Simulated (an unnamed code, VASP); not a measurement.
# Si3Sb2O9 (P6_3/m) in two plane-wave programs, part 2 of 3

Wanted: the spread between two codes on one cell, functional and k mesh. Of the first pair: The structure shown is the start of the unnamed-code relaxation below; VASP solves that cell, so the two are compared at the walk's first step.

VASP 6.6.1 and the unnamed code.

So far: Starting point; the unnamed code: relaxation, r2SCAN.

### Step 3. VASP: single point, r2SCAN, start cell, pair 1

Level of this step: r2SCAN; plane waves and PAW (Si, Sb, O) (VASP).

The same cell, functional, mesh and smearing now go to VASP, with its own data sets.

Lines of VASP's logs that name or quote its potential files are left out.

INCAR reads:

```
SYSTEM = Si3Sb2O9
PREC = Accurate
ENCUT = 580
EDIFF = 1E-06
NELM = 120
ISMEAR = -1
SIGMA = 0.01
LREAL = .FALSE.
ALGO = Normal
METAGGA = R2SCAN
LASPH = .TRUE.
NBANDS = 96
LORBIT = 11
LWAVE = .FALSE.
LCHARG = .FALSE.
ISIF = 2
GGA_COMPAT = .FALSE.
EFERMI = MIDGAP
LMIXTAU = .TRUE.
KPAR = 4
```

POSCAR reads:

```
Si3Sb2O9
1.0
    6.8941360000      0.0000000000      0.0000000000
   -3.4470680000      5.9704960000      0.0000000000
    0.0000000000      0.0000000000      9.2668500000
Si Sb O
6 4 18
Direct
    0.9252282099      0.7203300043      0.7500000000
    0.2796701631      0.2048982893      0.7500000000
    0.2048982893      0.9252282099      0.2500000000
    0.7951018781      0.0747719575      0.7500000000
    0.7203300043      0.7951018781      0.2500000000
    0.0747719575      0.2796701631      0.2500000000
    0.6666667504      0.3333334170      0.4845956285
    0.6666667504      0.3333334170      0.0154043715
    0.3333334170      0.6666667504      0.9845956285
    0.3333334170      0.6666667504      0.5154043715
    0.9348308166      0.7542228396      0.2500000000
    0.9000098799      0.5782825535      0.6056367590
    0.9000098799      0.5782825535      0.8943632410
    0.4217176139      0.3217274101      0.6056367590
    0.4217176139      0.3217274101      0.8943632410
    0.2457773278      0.1806080607      0.2500000000
    0.1806080607      0.9348308166      0.7500000000
    0.6782727572      0.0999902875      0.6056367590
    0.6782727572      0.0999902875      0.8943632410
    0.3217274101      0.9000098799      0.1056367590
    0.3217274101      0.9000098799      0.3943632410
    0.8193921066      0.0651693508      0.2500000000
    0.7542228396      0.8193921066      0.7500000000
    0.5782825535      0.6782727572      0.1056367590
    0.5782825535      0.6782727572      0.3943632410
    0.0999902875      0.4217176139      0.1056367590
    0.0999902875      0.4217176139      0.3943632410
    0.0651693508      0.2457773278      0.7500000000
```

KPOINTS reads:

```
Automatic mesh
0
Gamma
5 5 3
0 0 0
```

The projector-augmented-wave data sets are Si, Sb and O (PBE family, release 64).

The run is started by

```
> mpirun -np 4 vasp_std
```

Numbers of over 12 decimals in the logs are rounded to 6 here.

The log of the run:

```text
[banner, memory and clock lines left out]
running    4 mpi-ranks, on    1 nodes
 distrk:  each k-point on    1 cores,    4 groups
 distr:  one band on    1 cores,    1 groups

 POSCAR found type information on POSCAR SiSbO
 POSCAR found :  3 types and      28 ions
|                                                                             |
|               ----> ADVICE to this user running VASP <----                  |
|                                                                             |
|     You have a (more or less) 'large supercell' and for larger cells it     |
|     might be more efficient to use real-space projection operators.         |
|     Therefore, try LREAL= Auto in the INCAR file.                           |
|     Mind: For very accurate calculation, you might also keep the            |
|     reciprocal projection scheme (i.e. LREAL=.FALSE.).                      |
|                                                                             |

|                                                                             |
|               ----> ADVICE to this user running VASP <----                  |
|                                                                             |
|     You enforced a specific xc type in the INCAR file but a different       |
|     [... a line on the potential file left out ...]
|     I HOPE YOU KNOW WHAT YOU ARE DOING!                                     |
|                                                                             |

 LDA part: xc-table for (None), standard interpolation
 POSCAR, INCAR and KPOINTS ok, starting setup
 FFT: planning ... GRIDC
 FFT: planning ... GRID_SOFT
 FFT: planning ... GRID
 WAVECAR not read
 entering main loop
       N       E                     dE             d eps       ncg     rms          rms(c)
DAV:   1     0.107510324506E+04    0.10751E+04   -0.81519E+04  1920   0.162E+03
DAV:   2    -0.283682065126E+03   -0.13588E+04   -0.13232E+04  2416   0.342E+02
DAV:   3    -0.404930207464E+03   -0.12125E+03   -0.12022E+03  2192   0.116E+02
DAV:   4    -0.407788845910E+03   -0.28586E+01   -0.28464E+01  2272   0.186E+01
DAV:   5    -0.407866015448E+03   -0.77170E-01   -0.77071E-01  2272   0.309E+00    0.412E+01
DAV:   6    -0.354068131219E+03    0.53798E+02   -0.93538E+01  2176   0.290E+01    0.215E+01
DAV:   7    -0.331959522179E+03    0.22109E+02   -0.74967E+00  2240   0.113E+01    0.888E+00
DAV:   8    -0.350082121822E+03   -0.18123E+02   -0.70423E+00  2120   0.973E+00    0.434E+00
DAV:   9    -0.328857995944E+03    0.21224E+02   -0.50952E+00  2016   0.779E+00    0.166E+00
DAV:  10    -0.330922673530E+03   -0.20647E+01   -0.14279E+00  2056   0.474E+00    0.111E+00
DAV:  11    -0.330917232434E+03    0.54411E-02   -0.11509E-01  2040   0.157E+00    0.664E-01
DAV:  12    -0.331792683071E+03   -0.87545E+00   -0.18497E-01  1984   0.203E+00    0.400E-01
DAV:  13    -0.331960406835E+03   -0.16772E+00   -0.90249E-02  2032   0.149E+00    0.167E-01
DAV:  14    -0.331930725550E+03    0.29681E-01   -0.12490E-02  2104   0.639E-01    0.142E-01
DAV:  15    -0.331965418569E+03   -0.34693E-01   -0.14902E-02  1984   0.679E-01    0.604E-02
DAV:  16    -0.331969675443E+03   -0.42569E-02   -0.14277E-03  1984   0.211E-01    0.385E-02
DAV:  17    -0.331971613303E+03   -0.19379E-02   -0.81900E-04  2144   0.170E-01    0.398E-02
DAV:  18    -0.331971909677E+03   -0.29637E-03   -0.39663E-04  2040   0.121E-01    0.147E-02
DAV:  19    -0.331972052277E+03   -0.14260E-03   -0.21790E-04  2064   0.910E-02    0.895E-03
DAV:  20    -0.331972174851E+03   -0.12257E-03   -0.62281E-05  2048   0.456E-02    0.304E-03
DAV:  21    -0.331972185206E+03   -0.10355E-04   -0.48981E-06  1968   0.130E-02    0.102E-03
DAV:  22    -0.331972185449E+03   -0.24309E-06   -0.46763E-07  1344   0.372E-03
   1 F= -.33197219E+03 E0= -.33197219E+03  d E =0.000000E+00
```

Hardware: 4 MPI ranks of Intel Xeon 6975P-C (Granite Rapids), shared host.

Parts of OUTCAR (step 3):

```text
ion  position               nearest neighbor table
   1  0.925  0.720  0.750-  12 1.62  13 1.62  23 1.63  17 1.64   2 2.99   4 2.99   7 3.40   8 3.40

  LATTYP: Found a hexagonal cell.
 ALAT       =     6.8941360000
 C/A-ratio  =     1.3441640838

 Subroutine GETGRP returns: Found 12 space group operations
 (whereof  6 operations were pure point group operations)

The static configuration has the point symmetry S_6 .
 The point group associated with its full space group is C_6h.

 Found     10 irreducible k-points:

   k-points           NKPTS =     10   k-points in BZ     NKDIM =     10   number of bands    NBANDS=     96

   dimension x,y,z NGX =    54 NGY =   54 NGZ =   80
   dimension x,y,z NGXF=   108 NGYF=  108 NGZF=  160

   ENCUT  =  580.0 eV  42.63 Ry    6.53 a.u.  13.54 13.54 18.20*2*pi/ulx,y,z

   NELECT =     152.0000    total number of electrons

 k-points in reciprocal lattice and weights: Automatic mesh
   0.00000000  0.00000000  0.00000000       0.013
   0.20000000  0.00000000  0.00000000       0.080
   0.40000000 -0.00000000  0.00000000       0.080
   0.20000000  0.20000000  0.00000000       0.080
   0.40000000  0.20000000  0.00000000       0.080
   0.00000000  0.00000000  0.33333333       0.027
   0.20000000  0.00000000  0.33333333       0.160
   0.40000000 -0.00000000  0.33333333       0.160
   0.20000000  0.20000000  0.33333333       0.160
   0.40000000  0.20000000  0.33333333       0.160

 average (electrostatic) potential at core
       1 -88.0930       2 -88.0930       3 -88.0930       4 -88.0930       5 -88.0930
       6 -88.0930       7 -93.9380       8 -93.9380       9 -93.9380      10 -93.9380
      11 -74.9864      12 -74.5657      13 -74.5657      14 -74.5657      15 -74.5657
      16 -74.9864      17 -74.9864      18 -74.5657      19 -74.5657      20 -74.5657
      21 -74.5657      22 -74.9864      23 -74.9864      24 -74.5657      25 -74.5657
      26 -74.5657      27 -74.5657      28 -74.9864

 E-fermi :   5.5429

 k-point     1 :       0.0000    0.0000    0.0000
  band No.  band energies     occupation
    ...
     72       1.8436      2.00000
     73       1.8436      2.00000
     74       2.4037      2.00000
     75       2.4919      2.00000
     76       3.1856      2.00000
     77       8.4187      0.00000
     78       8.6698      0.00000
     79       8.6698      0.00000
     80       8.7004      0.00000
     81       8.7004      0.00000
    ...

 k-point     2 :       0.2000    0.0000    0.0000
  band No.  band energies     occupation
    ...
     72       1.8957      2.00000
     73       1.9921      2.00000
     74       2.3900      2.00000
     75       2.3902      2.00000
     76       3.1241      2.00000
     77       8.2085      0.00000
     78       8.3300      0.00000
     79       8.6021      0.00000
     80       8.7658      0.00000
     81       9.0262      0.00000
    ...

 k-point     3 :       0.4000   -0.0000    0.0000
  band No.  band energies     occupation
    ...
     72       1.9643      2.00000
     73       2.1276      2.00000
     74       2.1659      2.00000
     75       2.5213      2.00000
     76       2.9943      2.00000
     77       7.9624      0.00000
     78       8.1770      0.00000
     79       8.6599      0.00000
     80       8.8848      0.00000
     81       9.0030      0.00000
    ...

  Total        0.2452143      0.2452143     -0.0146256     -0.0000020     -0.0000000      0.0000000
  in kB        1.0299924      1.0299921     -0.0614328     -0.0000083     -0.0000000      0.0000000
  external PRESSURE =       0.6661839 kB  Pullay stress =       0.0000000 kB

  energy-cutoff  :      580.00
  volume of cell :      381.44
      direct lattice vectors                 reciprocal lattice vectors
     6.894136000  0.000000000  0.000000000     0.145050808  0.083745136  0.000000000
    -3.447068000  5.970496000  0.000000000     0.000000000  0.167490272  0.000000000
     0.000000000  0.000000000  9.266850000     0.000000000  0.000000000  0.107911534

 POSITION                                       TOTAL-FORCE (eV/Angst)
 -----------------------------------------------------------------------------------
      3.89562      4.30073      6.95014        -0.009665     -0.012245      0.000000
      1.22179      1.22334      6.95014         0.015437     -0.002248      0.000000
     -1.77673      5.52407      2.31671         0.005772     -0.014493      0.000000
      5.22380      0.44643      6.95014        -0.005772      0.014493     -0.000000
      2.22528      4.74715      2.31671        -0.015437      0.002248      0.000000
     -0.44855      1.66977      2.31671         0.009665      0.012245      0.000000
      3.44707      1.99017      4.49067        -0.000000      0.000000      0.001400
      3.44707      1.99017      0.14275        -0.000000      0.000000     -0.001400
      0.00000      3.98033      9.12410        -0.000000      0.000000      0.001400
      0.00000      3.98033      4.77618        -0.000000      0.000000     -0.001400
      3.84499      4.50308      2.31671         0.000469      0.007359      0.000000
      4.21141      3.45263      5.61235         0.001070      0.005168     -0.011416
      4.21141      3.45263      8.28793         0.001070      0.005168      0.011416
      1.79836      1.92087      5.61235        -0.005010     -0.001657     -0.011416
      1.79836      1.92087      8.28793        -0.005010     -0.001657      0.011416
      1.07185      1.07832      2.31671        -0.006607     -0.003273      0.000000
     -1.97729      5.58140      6.95014        -0.006138      0.004085      0.000000
      4.33143      0.59699      5.61235         0.003940     -0.003511     -0.011416
      4.33143      0.59699      8.28793         0.003940     -0.003511      0.011416
     -0.88436      5.37351      0.97892        -0.003940      0.003511     -0.011416
     -0.88436      5.37351      3.65450        -0.003940      0.003511      0.011416
      5.42436      0.38909      2.31671         0.006138     -0.004085      0.000000
      2.37521      4.89218      6.95014         0.006607      0.003273      0.000000
      1.64871      4.04962      0.97892         0.005010      0.001657     -0.011416
      1.64871      4.04962      3.65450         0.005010      0.001657      0.011416
     -0.76434      2.51786      0.97892        -0.001070     -0.005168     -0.011416
     -0.76434      2.51786      3.65450        -0.001070     -0.005168      0.011416
     -0.39792      1.46741      6.95014        -0.000469     -0.007359      0.000000
 -----------------------------------------------------------------------------------
    total drift:                               -0.003264     -0.005660      0.000001

  FREE ENERGIE OF THE ION-ELECTRON SYSTEM (eV)
  ---------------------------------------------------
  free  energy   TOTEN  =      -331.9721854495 eV

  energy  without entropy=     -331.9721854495  energy(sigma->0) =     -331.97218545

 total charge
# of ion       s       p       d       tot
------------------------------------------
    1        0.643   0.998   0.000   1.641
    2        0.643   0.998   0.000   1.641
    3        0.643   0.998   0.000   1.641
    4        0.643   0.998   0.000   1.641
    5        0.643   0.998   0.000   1.641
    6        0.643   0.998   0.000   1.641
    7        1.244   0.832   0.120   2.195
    8        1.244   0.832   0.120   2.195
    9        1.244   0.832   0.120   2.195
   10        1.244   0.832   0.120   2.195
   11        1.556   3.701   0.000   5.257
   12        1.560   3.623   0.000   5.183
   13        1.560   3.623   0.000   5.183
   14        1.560   3.623   0.000   5.183
   15        1.560   3.623   0.000   5.183
   16        1.556   3.701   0.000   5.257
   17        1.556   3.701   0.000   5.257
   18        1.560   3.623   0.000   5.183
   19        1.560   3.623   0.000   5.183
   20        1.560   3.623   0.000   5.183
   21        1.560   3.623   0.000   5.183
   22        1.556   3.701   0.000   5.257
   23        1.556   3.701   0.000   5.257
   24        1.560   3.623   0.000   5.183
   25        1.560   3.623   0.000   5.183
   26        1.560   3.623   0.000   5.183
   27        1.560   3.623   0.000   5.183
   28        1.556   3.701   0.000   5.257
--------------------------------------------------
tot         36.892  74.993   0.480 112.364

[... 3 further parts left out ...]
```

The run ends at a pressure of 0.07 GPa, with forces up to 0.016 eV/Å.

### Step 4. Comparison

Known differences besides the potentials themselves: VASP keeps PBE cores, the unnamed code makes them for the functional; the data sets hold 192 valence electrons in the unnamed code (on its PAW soft_1 files) and 152 in VASP; the cutoff is 500 eV in the unnamed code and 580 eV in VASP. Total energies have different zeros and are not compared.

The largest component of a force difference here is 132 meV/Å.

### Step 5. The unnamed code: relaxation, r2SCAN

This run makes the geometry at which the two programs are then compared. The cell compared in this pair holds 385.93 Å³, against 381.44 Å³ for the pair before.

The structure compared here is the end of the unnamed-code relaxation.

This is the run of step 2 again, met here at its other cell.

(Continued in part 3 of 3.)

[Lines on the potential files, build, host, timing and source positions are cut from VASP's logs without a mark.]

[Logs are printed without paths, hosts, clocks, repeated set-up lines and the standing remarks that a program may print on its own settings, such as how far it seeks lower states.]

[Hosts, paths, dates, database ids (printed as entryN), source tags and the programs' standing remarks are cut or masked in the printed files.]

[VASP runs that did not converge can be left out without a line of their own.]
